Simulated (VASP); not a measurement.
# ZnS: NMR shieldings

Wanted: the shieldings and field gradients at the nuclei of ZnS. The cell is of the zinc-blende type, one of the forms listed for this formula. The start is a cell from a database of measured crystal structures.

Method: LDA; plane waves and PAW (Zn, S), in the first sound run; inputs show where later runs differ, in VASP 6.6.1.

The database entry behind the starting cell differs from later determinations by our own check (about 0.1 % short), so it need not match the best structure at ambient conditions.

**1. Starting point**

Symmetry: F-43m, No. 216, cubic system. Conventional cell: a = 5.404 Å, b = 5.404 Å, c = 5.404 Å, α = 90.00°, β = 90.00°, γ = 90.00°. Nearest to Zn lie 4 S at 2.34 Å. S has 4 Zn at 2.34 Å nearest. Farther neighbours and most contacts between anions are not listed.

**2. Ground state**

Linear response needs an insulator, so the gap is checked first.

The input, INCAR:

```
SYSTEM = ZnS
PREC = Accurate
ENCUT = 400
EDIFF = 1E-07
NELM = 100
ISMEAR = 0
SIGMA = 0.01
LREAL = .FALSE.
ALGO = Normal
GGA = CA
NBANDS = 15
LORBIT = 11
LWAVE = .FALSE.
LCHARG = .FALSE.
KPAR = 2
```

The input, POSCAR:

```
ZnS
1.0
    0.0000000000      2.7020000000      2.7020000000
    2.7020000000      0.0000000000      2.7020000000
    2.7020000000      2.7020000000      0.0000000000
Zn S
1 1
Direct
    0.7500000000      0.7500000000      0.7500000000
    0.0000000000      0.0000000000      0.0000000000
```

The input, KPOINTS:

```
Automatic mesh
0
Gamma
7 7 7
0 0 0
```

PAW data sets: Zn and S (PBE family, release 64).

Run with:

```bash
$ mpirun -np 2 vasp_std
```

The program printed:

```text
[banner, memory and clock lines left out]
running    2 mpi-ranks, on    1 nodes
 distrk:  each k-point on    1 cores,    2 groups
 distr:  one band on    1 cores,    1 groups

 POSCAR found type information on POSCAR ZnS
 POSCAR found :  2 types and       2 ions
|                                                                             |
|               ----> ADVICE to this user running VASP <----                  |
|                                                                             |
|     You enforced a specific xc type in the INCAR file but a different       |
|     [... a line on the potential file left out ...]
|     I HOPE YOU KNOW WHAT YOU ARE DOING!                                     |
|                                                                             |

 LDA part: xc-table for (Slater(with rela. corr.)+CA(PZ))
 , standard interpolation
 POSCAR, INCAR and KPOINTS ok, starting setup
 FFT: planning ... GRIDC
 FFT: planning ... GRID_SOFT
 FFT: planning ... GRID
 WAVECAR not read
 entering main loop
       N       E                     dE             d eps       ncg     rms          rms(c)
DAV:   1     0.703026286959E+02    0.70303E+02   -0.73517E+03   600   0.117E+03
DAV:   2    -0.398555130732E+01   -0.74288E+02   -0.70274E+02   684   0.233E+02
DAV:   3    -0.859275058278E+01   -0.46072E+01   -0.45816E+01   719   0.583E+01
DAV:   4    -0.863720105968E+01   -0.44450E-01   -0.44441E-01   719   0.595E+00
DAV:   5    -0.863770771625E+01   -0.50666E-03   -0.50665E-03   740   0.612E-01    0.614E+00
DAV:   6    -0.822834639396E+01    0.40936E+00   -0.96678E-01   834   0.369E+01    0.485E+00
DAV:   7    -0.820925355570E+01    0.19093E-01   -0.24862E-01   705   0.536E+00    0.235E+00
DAV:   8    -0.820384718463E+01    0.54064E-02   -0.53936E-03   734   0.834E-01    0.610E-01
DAV:   9    -0.820332632101E+01    0.52086E-03   -0.88233E-04   735   0.277E-01    0.832E-02
DAV:  10    -0.820334807250E+01   -0.21751E-04   -0.10258E-04   801   0.132E-01    0.245E-02
DAV:  11    -0.820334586159E+01    0.22109E-05   -0.29583E-05   719   0.953E-02    0.704E-03
DAV:  12    -0.820334588012E+01   -0.18525E-07   -0.19596E-06   942   0.285E-02    0.324E-03
DAV:  13    -0.820334580945E+01    0.70661E-07   -0.34377E-07   661   0.640E-03
   1 F= -.82033458E+01 E0= -.82033458E+01  d E =-.201324E-72
```

The job ended after 2.8 s (2 MPI ranks of Intel Xeon 6975P-C (Granite Rapids), shared host; peak memory 0.25 GiB; 4.7 s of CPU time).

The logs omit lines about the potential files and the build; timing stands in the text.

OUTCAR, selected parts (step 2):

```text
ion  position               nearest neighbor table
   1  0.750  0.750  0.750-   2 2.34   2 2.34   2 2.34   2 2.34
   2  0.000  0.000  0.000-   1 2.34   1 2.34   1 2.34   1 2.34

  LATTYP: Found a face centered cubic cell.
 ALAT       =     5.4040000000

 Subroutine GETGRP returns: Found 24 space group operations
 (whereof 24 operations were pure point group operations)

The static configuration has the point symmetry T_d .

 Found     20 irreducible k-points:

   k-points           NKPTS =     20   k-points in BZ     NKDIM =     20   number of bands    NBANDS=     15

   dimension x,y,z NGX =    28 NGY =   28 NGZ =   28
   dimension x,y,z NGXF=    56 NGYF=   56 NGZF=   56

   ENCUT  =  400.0 eV  29.40 Ry    5.42 a.u.   6.23  6.23  6.23*2*pi/ulx,y,z

   NELECT =      18.0000    total number of electrons

 k-points in reciprocal lattice and weights: Automatic mesh
   0.00000000  0.00000000  0.00000000       0.003
   0.14285714  0.00000000  0.00000000       0.023
   0.28571429  0.00000000  0.00000000       0.023
   0.42857143  0.00000000  0.00000000       0.023
   0.14285714  0.14285714  0.00000000       0.017
   0.28571429  0.14285714  0.00000000       0.070
   0.42857143  0.14285714  0.00000000       0.070
  -0.42857143  0.14285714  0.00000000       0.070
  -0.28571429  0.14285714  0.00000000       0.070
[...]
-0.42857143  0.42857143  0.14285714       0.070
  -0.28571429  0.42857143  0.14285714       0.070

 average (electrostatic) potential at core
       1 -35.9385       2 -88.6882

 E-fermi :   1.9756

 k-point     1 :       0.0000    0.0000    0.0000
  band No.  band energies     occupation
    ...
      5      -4.1391      2.00000
      6      -4.1391      2.00000
      7       1.8501      2.00000
      8       1.8501      2.00000
      9       1.8501      2.00000
     10       3.7320      0.00000
     11       8.1149      0.00000
     12       8.1149      0.00000
     13       8.1149      0.00000
     14      13.3523      0.00000
    ...

 k-point     2 :       0.1429    0.0000    0.0000
  band No.  band energies     occupation
    ...
      5      -4.1411      2.00000
      6      -4.1411      2.00000
      7       0.4388      2.00000
      8       1.6582      2.00000
      9       1.6582      2.00000
     10       4.7250      0.00000
     11       8.0145      0.00000
     12       8.4353      0.00000
     13       8.4353      0.00000
     14      12.8919      0.00000
    ...

 k-point     3 :       0.2857    0.0000    0.0000
  band No.  band energies     occupation
    ...
      5      -4.1343      2.00000
      6      -4.1343      2.00000
      7      -1.5368      2.00000
      8       1.2782      2.00000
      9       1.2782      2.00000
     10       5.1301      0.00000
     11       8.7792      0.00000
     12       8.7792      0.00000
     13       8.9712      0.00000
     14      12.9611      0.00000
    ...

  Total       -1.0888188     -1.0888188     -1.0888188      0.0000000     -0.0000000      0.0000000
  in kB      -44.2160719    -44.2160719    -44.2160719      0.0000000     -0.0000000      0.0000000
  external PRESSURE =     -44.2160719 kB  Pullay stress =       0.0000000 kB

  energy-cutoff  :      400.00
  volume of cell :       39.45
      direct lattice vectors                 reciprocal lattice vectors
     0.000000000  2.702000000  2.702000000    -0.185048113  0.185048113  0.185048113
     2.702000000  0.000000000  2.702000000     0.185048113 -0.185048113  0.185048113
     2.702000000  2.702000000  0.000000000     0.185048113  0.185048113 -0.185048113

 POSITION                                       TOTAL-FORCE (eV/Angst)
 -----------------------------------------------------------------------------------
      4.05300      4.05300      4.05300         0.000000      0.000000      0.000000
      0.00000      0.00000      0.00000        -0.000000     -0.000000     -0.000000
 -----------------------------------------------------------------------------------
    total drift:                                0.000000      0.000000      0.000000

  FREE ENERGIE OF THE ION-ELECTRON SYSTEM (eV)
  ---------------------------------------------------
  free  energy   TOTEN  =        -8.2033458095 eV

  energy  without entropy=       -8.2033458095  energy(sigma->0) =       -8.20334581

 total charge
# of ion       s       p       d       tot
------------------------------------------
    1        0.537   0.489   9.803  10.830
    2        1.306   2.392   0.000   3.698
--------------------------------------------------
tot          1.843   2.882   9.803  14.528

[... 3 further parts left out ...]
```

The gap is read on the k-mesh alone, so it is an upper bound where the band edges lie off the mesh. The PAW data sets were made with PBE, though LDA sets exist; this is a small mismatch.

Numbers from this step:

- free energy (TOTEN): -8.203 eV
- Fermi energy: 1.976 eV
- pressure: -4.422 GPa
- gap on the k-mesh: 1.882 eV
- least direct gap on the k-mesh: 1.882 eV

The cell has a gap of 1.88 eV on this mesh and a pressure of -4.4 GPa, which holds the misfit of the given cell and coordinates with this functional, and any error of cutoff, mesh and data sets.

(Continued in part 2 of 4.)

[Lines on the potential files, build, host, timing and source positions are cut from VASP's logs without a mark.]

[Logs are printed without paths, hosts, clocks, repeated set-up lines and the standing remarks that a program may print on its own settings, such as how far it seeks lower states.]

[Hosts, paths, dates, database ids (printed as entryN), source tags and the programs' standing remarks are cut or masked in the printed files.]
